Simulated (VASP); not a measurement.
# HfOs (Pm-3m) in VASP: notebook

HfOs is run at these levels: r2SCAN, LDA; tasks: single point, relaxation of cell and atoms.

Everything below comes from runs of VASP 6.6.1. Logs are shortened: lines on timing, memory, paths and dates and some standing lists are left out, and cuts for length are marked.

### 1 The cell of the first run

Symmetry: Pm-3m, No. 221, cubic system. Conventional cell: a = 3.244 Å, b = 3.244 Å, c = 3.244 Å, α = 90.00°, β = 90.00°, γ = 90.00°. Within 3.7 Å of Hf (site symmetry m-3m) lie 8 Os at 2.81 Å and 6 Hf at 3.24 Å. Os (site symmetry m-3m) has 8 Hf at 2.81 Å and 6 Os at 3.24 Å within 3.7 Å.

### 2 Single point, r2SCAN

POSCAR reads:

```
HfOs
1.0
    3.2440342678      0.0000000000      0.0000000000
    0.0000000000      3.2440342678      0.0000000000
    0.0000000000      0.0000000000      3.2440342678
Hf Os
1 1
Direct
    0.0000000000      0.0000000000      0.0000000000
    0.5000000000      0.5000000000      0.5000000000
```

INCAR.step1 reads:

```
PREC = Accurate
ENCUT = 520
ISMEAR = 0
SIGMA = 0.15
LREAL = False
LASPH = True
NELM = 100
NBANDS = 16
GGA = PE
ALGO = Normal
EDIFF = 1E-4
LWAVE = True
LCHARG = False
```

INCAR.step2 reads:

```
PREC = Accurate
ENCUT = 520
EDIFF = 1E-6
ISMEAR = 0
SIGMA = 0.15
LREAL = False
LASPH = True
NELM = 100
ALGO = Normal
ISIF = 2
LWAVE = False
LCHARG = False
METAGGA = R2SCAN
LMIXTAU = True
NBANDS = 16
ISTART = 1
```

KPOINTS reads:

```
regular mesh
0
Gamma
  8 8 8
```

Potentials or basis: VASP PAW PBE potentials, release 64 (Hf_pv, Os).

Launch:

```bash
cat potpaw_PBE.64/Hf_pv/POTCAR potpaw_PBE.64/Os/POTCAR > POTCAR
cp INCAR.step1 INCAR
mpirun -np 1 vasp_std > vasp.out
cp INCAR.step2 INCAR
mpirun -np 1 vasp_std > vasp.out
```

OUTCAR:

```text
PREC = Accurate
   ENCUT = 520
   EDIFF = 1E-6
   ISMEAR = 0
   LREAL = False
   LASPH = True
   NELM = 100
   ISIF = 2
   METAGGA = R2SCAN
   ISTART = 1

 ion  position               nearest neighbor table
   1  0.000  0.000  0.000-   2 2.81   2 2.81   2 2.81   2 2.81   2 2.81   2 2.81   2 2.81   2 2.81

   2  0.500  0.500  0.500-   1 2.81   1 2.81   1 2.81   1 2.81   1 2.81   1 2.81   1 2.81   1 2.81

  LATTYP: Found a simple cubic cell.
 ALAT       =     3.2440342678

  Lattice vectors:

 A1 = (   3.2440342678,   0.0000000000,   0.0000000000)
 A2 = (   0.0000000000,   3.2440342678,   0.0000000000)
 A3 = (   0.0000000000,   0.0000000000,   3.2440342678)

Analysis of symmetry for initial positions (statically):
=====================================================================
 Subroutine PRICEL returns:
 Original cell was already a primitive cell.

 Routine SETGRP: Setting up the symmetry group for a
 simple cubic supercell.

 Subroutine GETGRP returns: Found 48 space group operations
 (whereof 48 operations were pure point group operations)
 out of a pool of 48 trial point group operations.

The static configuration has the point symmetry O_h .

Analysis of symmetry for dynamics (positions and initial velocities):
=====================================================================
 Subroutine PRICEL returns:
 Original cell was already a primitive cell.

 Routine SETGRP: Setting up the symmetry group for a
 simple cubic supercell.

 Subroutine GETGRP returns: Found 48 space group operations
 (whereof 48 operations were pure point group operations)
 out of a pool of 48 trial point group operations.

The dynamic configuration has the point symmetry O_h .

 Subroutine INISYM returns: Found 48 space group operations
 (whereof 48 operations are pure point group operations),
 and found     1 'primitive' translations

----------------------------------------------------------------------------------------

                                     Primitive cell

  volume of cell :      34.1394

  direct lattice vectors                    reciprocal lattice vectors
     3.244034268  0.000000000  0.000000000     0.308258149  0.000000000  0.000000000
     0.000000000  3.244034268  0.000000000     0.000000000  0.308258149  0.000000000
     0.000000000  0.000000000  3.244034268     0.000000000  0.000000000  0.308258149

  length of vectors
     3.244034268  3.244034268  3.244034268     0.308258149  0.308258149  0.308258149

  position of ions in fractional coordinates (direct lattice)
     0.000000000  0.000000000  0.000000000
     0.500000000  0.500000000  0.500000000

  ion indices of the primitive-cell ions
   primitive index   ion index
                 1           1
                 2           2

----------------------------------------------------------------------------------------

 KPOINTS: regular mesh

Automatic generation of k-mesh.
 Grid dimensions read from file:
 generate k-points for:    8    8    8

 Generating k-lattice:

  Cartesian coordinates                     Fractional coordinates (reciprocal lattice)
     0.038532269  0.000000000  0.000000000     0.125000000  0.000000000  0.000000000
     0.000000000  0.038532269  0.000000000     0.000000000  0.125000000  0.000000000
     0.000000000  0.000000000  0.038532269     0.000000000  0.000000000  0.125000000

  Length of vectors
     0.038532269  0.038532269  0.038532269

  Shift w.r.t. Gamma in fractional coordinates (k-lattice)
     0.000000000  0.000000000  0.000000000

 Subroutine IBZKPT returns following result:
 ===========================================

 Found     35 irreducible k-points:

 Following reciprocal coordinates:
            Coordinates               Weight
  0.000000  0.000000  0.000000      1.000000
  0.125000  0.000000  0.000000      6.000000
  0.250000  0.000000  0.000000      6.000000
  0.375000  0.000000  0.000000      6.000000
  0.500000  0.000000  0.000000      3.000000
  0.125000  0.125000  0.000000     12.000000
[... 16 lines left out ...]
  0.375000  0.375000  0.125000     24.000000
  0.500000  0.375000  0.125000     24.000000
 [... further k-points ...]
   k-points           NKPTS =     35   k-points in BZ     NKDIM =     35   number of bands    NBANDS=     16
   number of dos      NEDOS =    301   number of ions     NIONS =      2
   total plane-waves  NPLWV =  13824
   dimension x,y,z NGX =    24 NGY =   24 NGZ =   24
   dimension x,y,z NGXF=    48 NGYF=   48 NGZF=   48
   ions per type =               1   1
   NGX,Y,Z   is equivalent  to a cutoff of  12.30, 12.30, 12.30 a.u.
   NGXF,Y,Z  is equivalent  to a cutoff of  24.60, 24.60, 24.60 a.u.
 SYSTEM =  unknown system
   PREC   = accura    normal or accurate (medium, high low for compatibility)
   ISTART =      1    job   : 0-new  1-cont  2-samecut
   ICHARG =      0    charge: 1-file 2-atom 10-const
   ISPIN  =      1    spin polarized calculation?
   LNONCOLLINEAR =      F non collinear calculations
   LSORBIT =      F    spin-orbit coupling
   LASPH  =      T    aspherical Exc in radial PAW
   ENCUT  =  520.0 eV  38.22 Ry    6.18 a.u.   6.03  6.03  6.03*2*pi/ulx,y,z
   NELM   =    100;   NELMIN=  2; NELMDL=  0     # of ELM steps
   EDIFF  = 0.1E-05   stopping-criterion for ELM
   LREAL  =      F    real-space projection
   EDIFFG = 0.1E-04   stopping-criterion for IOM
   NSW    =      0    number of steps for IOM
   IBRION =     -1    ionic relax: 0-MD 1-quasi-New 2-CG
   NFREE  =      0    steps in history (QN), initial steepest desc. (CG)
   ISIF   =      2    stress and relaxation
   ISYM   =      2    0-nonsym 1-usesym 2-fastsym
   POTIM  = 0.5000    time-step for ionic-motion
   TEBEG  =    0.0;   TEEND  =   0.0 temperature during run
   PSTRESS=    0.0 pullay stress
   NELECT =      18.0000    total number of electrons
   NUPDOWN=      -1.0000    fix difference up-down
   EMIN   =  10.00;   EMAX   =-10.00  energy-range for DOS
   EFERMI =   0.00;   METHOD = LEGACY
   ISMEAR =     0;   SIGMA  =   0.15  broadening in eV -4-tet -1-fermi 0-gaus
   EFERMI_NEDOS =   21; number of points for ismear=-14 and -15
   IALGO  =     38    algorithm
   IMIX   =      4    mixing-type and parameters
     AMIX     =   0.40;   BMIX     =  1.00
     AMIX_MAG =   1.60;   BMIX_MAG =  1.00
  volume/ion in A,a.u.               =      17.07       115.19
  Fermi-wavevector in a.u.,A,eV,Ry     =   1.322554  2.499266 23.798635  1.749150
  Thomas-Fermi vector in A             =   2.452227
   LORBIT       =      0    0 simple, 1 ext, 2 COOP (PROOUT), +10 PAW based schemes
   METAGGA = R2SCAN    functional components
   LHFCALC =     F    Hartree Fock is set to
   AEXX    =    0.0000 exact exchange contribution
   IVDW    =     0    specifies the selected vdW correction
   LEPSILON=     F    determine dielectric tensor
   LRPA    =     F    only Hartree local field effects (RPA)
 non-spin polarized calculation
 Gauss-broadening in eV      SIGMA  =   0.15
  energy-cutoff  :      520.00
  volume of cell :       34.14
 maximum number of plane-waves:       936
   NGX = 13   NGY = 13   NGZ = 13

 number of electron      18.0000003 magnetization

 Free energy of the ion-electron system (eV)
  ---------------------------------------------------
  ext. energy  EPLUGINS =         0.00000000
  ---------------------------------------------------
  free energy    TOTEN  =       -99.81605223 eV

  energy without entropy =      -99.81184097  energy(sigma->0) =      -99.81394660

 E-fermi :   7.0371     XC(G=0): -13.8145

 val. band max:        7.0091951410   @ k =   0.5000   0.1250   0.0000
 cond. band min:       7.1165554131   @ k =   0.5000   0.5000   0.1250
 fundamental gap:      0.1073602721
 Fermi energy:         7.0371123492

 k-point     1 :       0.0000    0.0000    0.0000
  band No.  band energies     occupation
      1     -24.6031      2.00000
      2     -24.6031      2.00000
      3     -24.6031      2.00000
      4      -2.4964      2.00000
      5       1.4933      2.00000
      6       1.4933      2.00000
[... 8 lines left out ...]
     15      15.2518      0.00000
     16      15.2518      0.00000

 k-point     2 :       0.1250    0.0000    0.0000
  band No.  band energies     occupation
      1     -24.6643      2.00000
      2     -24.6007      2.00000
      3     -24.6007      2.00000
      4      -2.1288      2.00000
      5       1.6664      2.00000
      6       1.7540      2.00000
[... 8 lines left out ...]
     15      14.1608      0.00000
     16      17.1462      0.00000

 k-point     3 :       0.2500    0.0000    0.0000
  band No.  band energies     occupation
      1     -24.8093      2.00000
      2     -24.5950      2.00000
      3     -24.5950      2.00000
      4      -1.0982      2.00000
      5       2.1614      2.00000
      6       2.3551      2.00000
[... 8 lines left out ...]
     15      12.7461      0.00000
     16      18.8912      0.00000

 k-point     4 :       0.3750    0.0000    0.0000
  band No.  band energies     occupation
      1     -24.9504      2.00000
      2     -24.5892      2.00000
      3     -24.5892      2.00000
      4       0.3655      2.00000
      5       2.6973      2.00000
      6       2.8610      2.00000
[... 8 lines left out ...]
     15      12.9763      0.00000
     16      18.8912      0.00000
[... 324 lines left out ...]
 k-point    22 :       0.5000    0.2500    0.1250
  band No.  band energies     occupation
      1     -24.9583      2.00000
      2     -24.7537      2.00000
      3     -24.6183      2.00000
      4       1.6616      2.00000
      5       1.9482      2.00000
      6       3.8098      2.00000
[... 8 lines left out ...]
     15      14.0759      0.00000
     16      18.8854      0.00000

 k-point    23 :       0.3750    0.3750    0.1250
  band No.  band energies     occupation
      1     -24.8890      2.00000
      2     -24.8758      2.00000
      3     -24.6105      2.00000
      4       1.2576      2.00000
      5       1.8656      2.00000
      6       3.5682      2.00000
[... 8 lines left out ...]
     15      15.0888      0.00000
     16      17.4487      0.00000

 k-point    24 :       0.5000    0.3750    0.1250
  band No.  band energies     occupation
      1     -24.9321      2.00000
      2     -24.8727      2.00000
      3     -24.6052      2.00000
      4       1.3511      2.00000
      5       1.5768      2.00000
      6       3.5170      2.00000
[... 8 lines left out ...]
     15      14.3494      0.00000
     16      17.9330      0.00000

 [... further k-points ...]
[... 5 lines left out ...]
  --------------------------------------------------------------------------------------
  -------------------------------------------------------------------------------------
  Total       -0.2381641     -0.2381641     -0.2381641      0.0000000      0.0000000     -0.0000000
  in kB      -11.1771363    -11.1771363    -11.1771363      0.0000000      0.0000000     -0.0000000
  external PRESSURE =     -11.1771363 kB  Pullay stress =       0.0000000 kB

 VOLUME and BASIS-vectors are now :
 -----------------------------------------------------------------------------
  energy-cutoff  :      520.00
  volume of cell :       34.14
      direct lattice vectors                 reciprocal lattice vectors
     3.244034268  0.000000000  0.000000000     0.308258149  0.000000000  0.000000000
     0.000000000  3.244034268  0.000000000     0.000000000  0.308258149  0.000000000
     0.000000000  0.000000000  3.244034268     0.000000000  0.000000000  0.308258149

 POSITION                                       TOTAL-FORCE (eV/Angst)
 -----------------------------------------------------------------------------------
      0.00000      0.00000      0.00000         0.000000      0.000000      0.000000
      1.62202      1.62202      1.62202         0.000000      0.000000      0.000000
 -----------------------------------------------------------------------------------
    total drift:                                0.000000      0.000000     -0.000000

  FREE ENERGIE OF THE ION-ELECTRON SYSTEM (eV)
  ---------------------------------------------------
  free  energy   TOTEN  =       -99.8160522263 eV

  energy  without entropy=      -99.8118409687  energy(sigma->0) =      -99.81394660
```

It took 62 s on 1 thread of Intel Xeon 8259CL, shared host; peak memory 0.16 GiB.

Results:

* Free energy: -99.8161 eV
* Pressure: -1.1 GPa
* Band gap on the k mesh: zero (bands 9 and 10 overlap by 1.47 eV)

Caveat: the PAW data sets were made with another functional, which shifts forces and pressure a little; spin-orbit coupling is left out, which moves the levels of the heavy elements.

### 3 Relaxation of cell and atoms, LDA

This run uses another cell than the first one, of 16.99 Å³/atom.

INCAR reads:

```
SYSTEM = HfOs
  PREC = Accurate
  ENCUT = 600
  EDIFF = 1E-7
  ISMEAR = 0
  SIGMA = 0.15
  LREAL = .False.
  LASPH = .True.
  NELM = 80
  ALGO = Normal
  ISIF = 3
  LWAVE = .False.
  LCHARG = .False.
  IBRION = 2
  NSW = 60
  EDIFFG = -0.01
```

KPOINTS reads:

```
regular mesh
0
Gamma
  8 8 8
  0 0 0
```

POSCAR reads:

```
HfOs
1.0
    3.2390000000      0.0000000000      0.0000000000
    0.0000000000      3.2390000000      0.0000000000
    0.0000000000      0.0000000000      3.2390000000
Hf Os
1 1
Direct
    0.0000000000      0.0000000000      0.0000000000
    0.5000000000      0.5000000000      0.5000000000
```

Potentials or basis: VASP PAW LDA potentials, release 64 (Hf_pv, Os).

Launch:

```bash
cat potpaw_LDA.64/Hf_pv/POTCAR potpaw_LDA.64/Os/POTCAR > POTCAR
mpirun -np 1 vasp_std > vasp.out
```

OUTCAR:

```text
SYSTEM = HfOs
   PREC = Accurate
   ENCUT = 600
   EDIFF = 1E-7
   ISMEAR = 0
   LREAL = .False.
   LASPH = .True.
   NELM = 80
   ISIF = 3
   IBRION = 2
   NSW = 60
   EDIFFG = -0.01

 ion  position               nearest neighbor table
   1  0.000  0.000  0.000-   2 2.81   2 2.81   2 2.81   2 2.81   2 2.81   2 2.81   2 2.81   2 2.81

   2  0.500  0.500  0.500-   1 2.81   1 2.81   1 2.81   1 2.81   1 2.81   1 2.81   1 2.81   1 2.81

  LATTYP: Found a simple cubic cell.
 ALAT       =     3.2390000000

  Lattice vectors:

 A1 = (   3.2390000000,   0.0000000000,   0.0000000000)
 A2 = (   0.0000000000,   3.2390000000,   0.0000000000)
 A3 = (   0.0000000000,   0.0000000000,   3.2390000000)

Analysis of symmetry for initial positions (statically):
=====================================================================
 Subroutine PRICEL returns:
[... 297 lines left out ...]

 k-point     1 :       0.0000    0.0000    0.0000
  band No.  band energies     occupation
      1     -22.6713      2.00000
      2     -22.6713      2.00000
      3     -22.6713      2.00000
      4      -1.7353      2.00000
      5       1.7934      2.00000
      6       1.7934      2.00000
      7       5.7323      2.00000
      8       5.7323      2.00000
      9       5.7323      2.00000
     10       9.9376      0.00000
     11       9.9376      0.00000
     12      13.6927      0.00000
     13      13.6927      0.00000
[... 354 lines left out ...]
  band No.  band energies     occupation
      1     -23.0563      2.00000
      2     -22.9872      2.00000
      3     -22.6766      2.00000
      4       1.8309      2.00000
      5       2.1185      2.00000
      6       4.0270      2.00000
      7       4.0447      2.00000
      8       6.1364      2.00000
      9       7.2784      1.99678
     10       8.0868      0.00000
     11       9.3279      0.00000
     12      10.4820      0.00000
     13      13.2858      0.00000

 [... further k-points ...]
[... 5 lines left out ...]
  --------------------------------------------------------------------------------------
  -------------------------------------------------------------------------------------
  Total       -0.0145902     -0.0145902     -0.0145902     -0.0000000     -0.0000000      0.0000000
  in kB       -0.7145191     -0.7145191     -0.7145191     -0.0000000     -0.0000000      0.0000000
  external PRESSURE =      -0.7145191 kB  Pullay stress =       0.0000000 kB
[... 17 lines left out ...]
  FREE ENERGIE OF THE ION-ELECTRON SYSTEM (eV)
  ---------------------------------------------------
  free  energy   TOTEN  =       -24.7691052469 eV

  energy  without entropy=      -24.7642178332  energy(sigma->0) =      -24.76666154

 reached required accuracy - stopping structural energy minimisation
```

It took 64 s on 1 thread of Intel Xeon 8259CL, shared host; peak memory 0.17 GiB.

What came out:

- Free energy: -24.7691 eV
- Relaxed volume: 16.36 Å³/atom
- Relaxed cell: a = 3.198 Å, b = 3.198 Å, c = 3.198 Å, α = 90.00°, β = 90.00°, γ = 90.00°
- Space group after relaxing (to 0.1 Å): Pm-3m (No. 221)
- Energy gained by relaxing: 18.4 meV/atom
- Ionic steps: 4
- Pressure after relaxing: -0.1 GPa
- Band gap on the k mesh: zero (bands 9 and 10 overlap by 1.41 eV)

Step by step:
```csv
step,energy change (eV),largest force (eV/Å),pressure (GPa),volume (Å³)
1,0.0000,0.0000,-8.97,33.98
2,0.2621,0.0000,32.57,29.51
3,-0.0367,0.0000,-0.48,32.77
4,-0.0368,0.0000,-0.07,32.72
```

Final structure:
```
CELL_PARAMETERS angstrom
3.19830 0.00000 0.00000
0.00000 3.19830 0.00000
0.00000 0.00000 3.19830
ATOMIC_POSITIONS crystal
Hf 0.00000 0.00000 0.00000
Os 0.50000 0.50000 0.50000
```

Caveat: spin-orbit coupling is left out, which moves the levels of the heavy elements.

The gap in the log of VASP goes by the Fermi energy; the results here count the filled bands.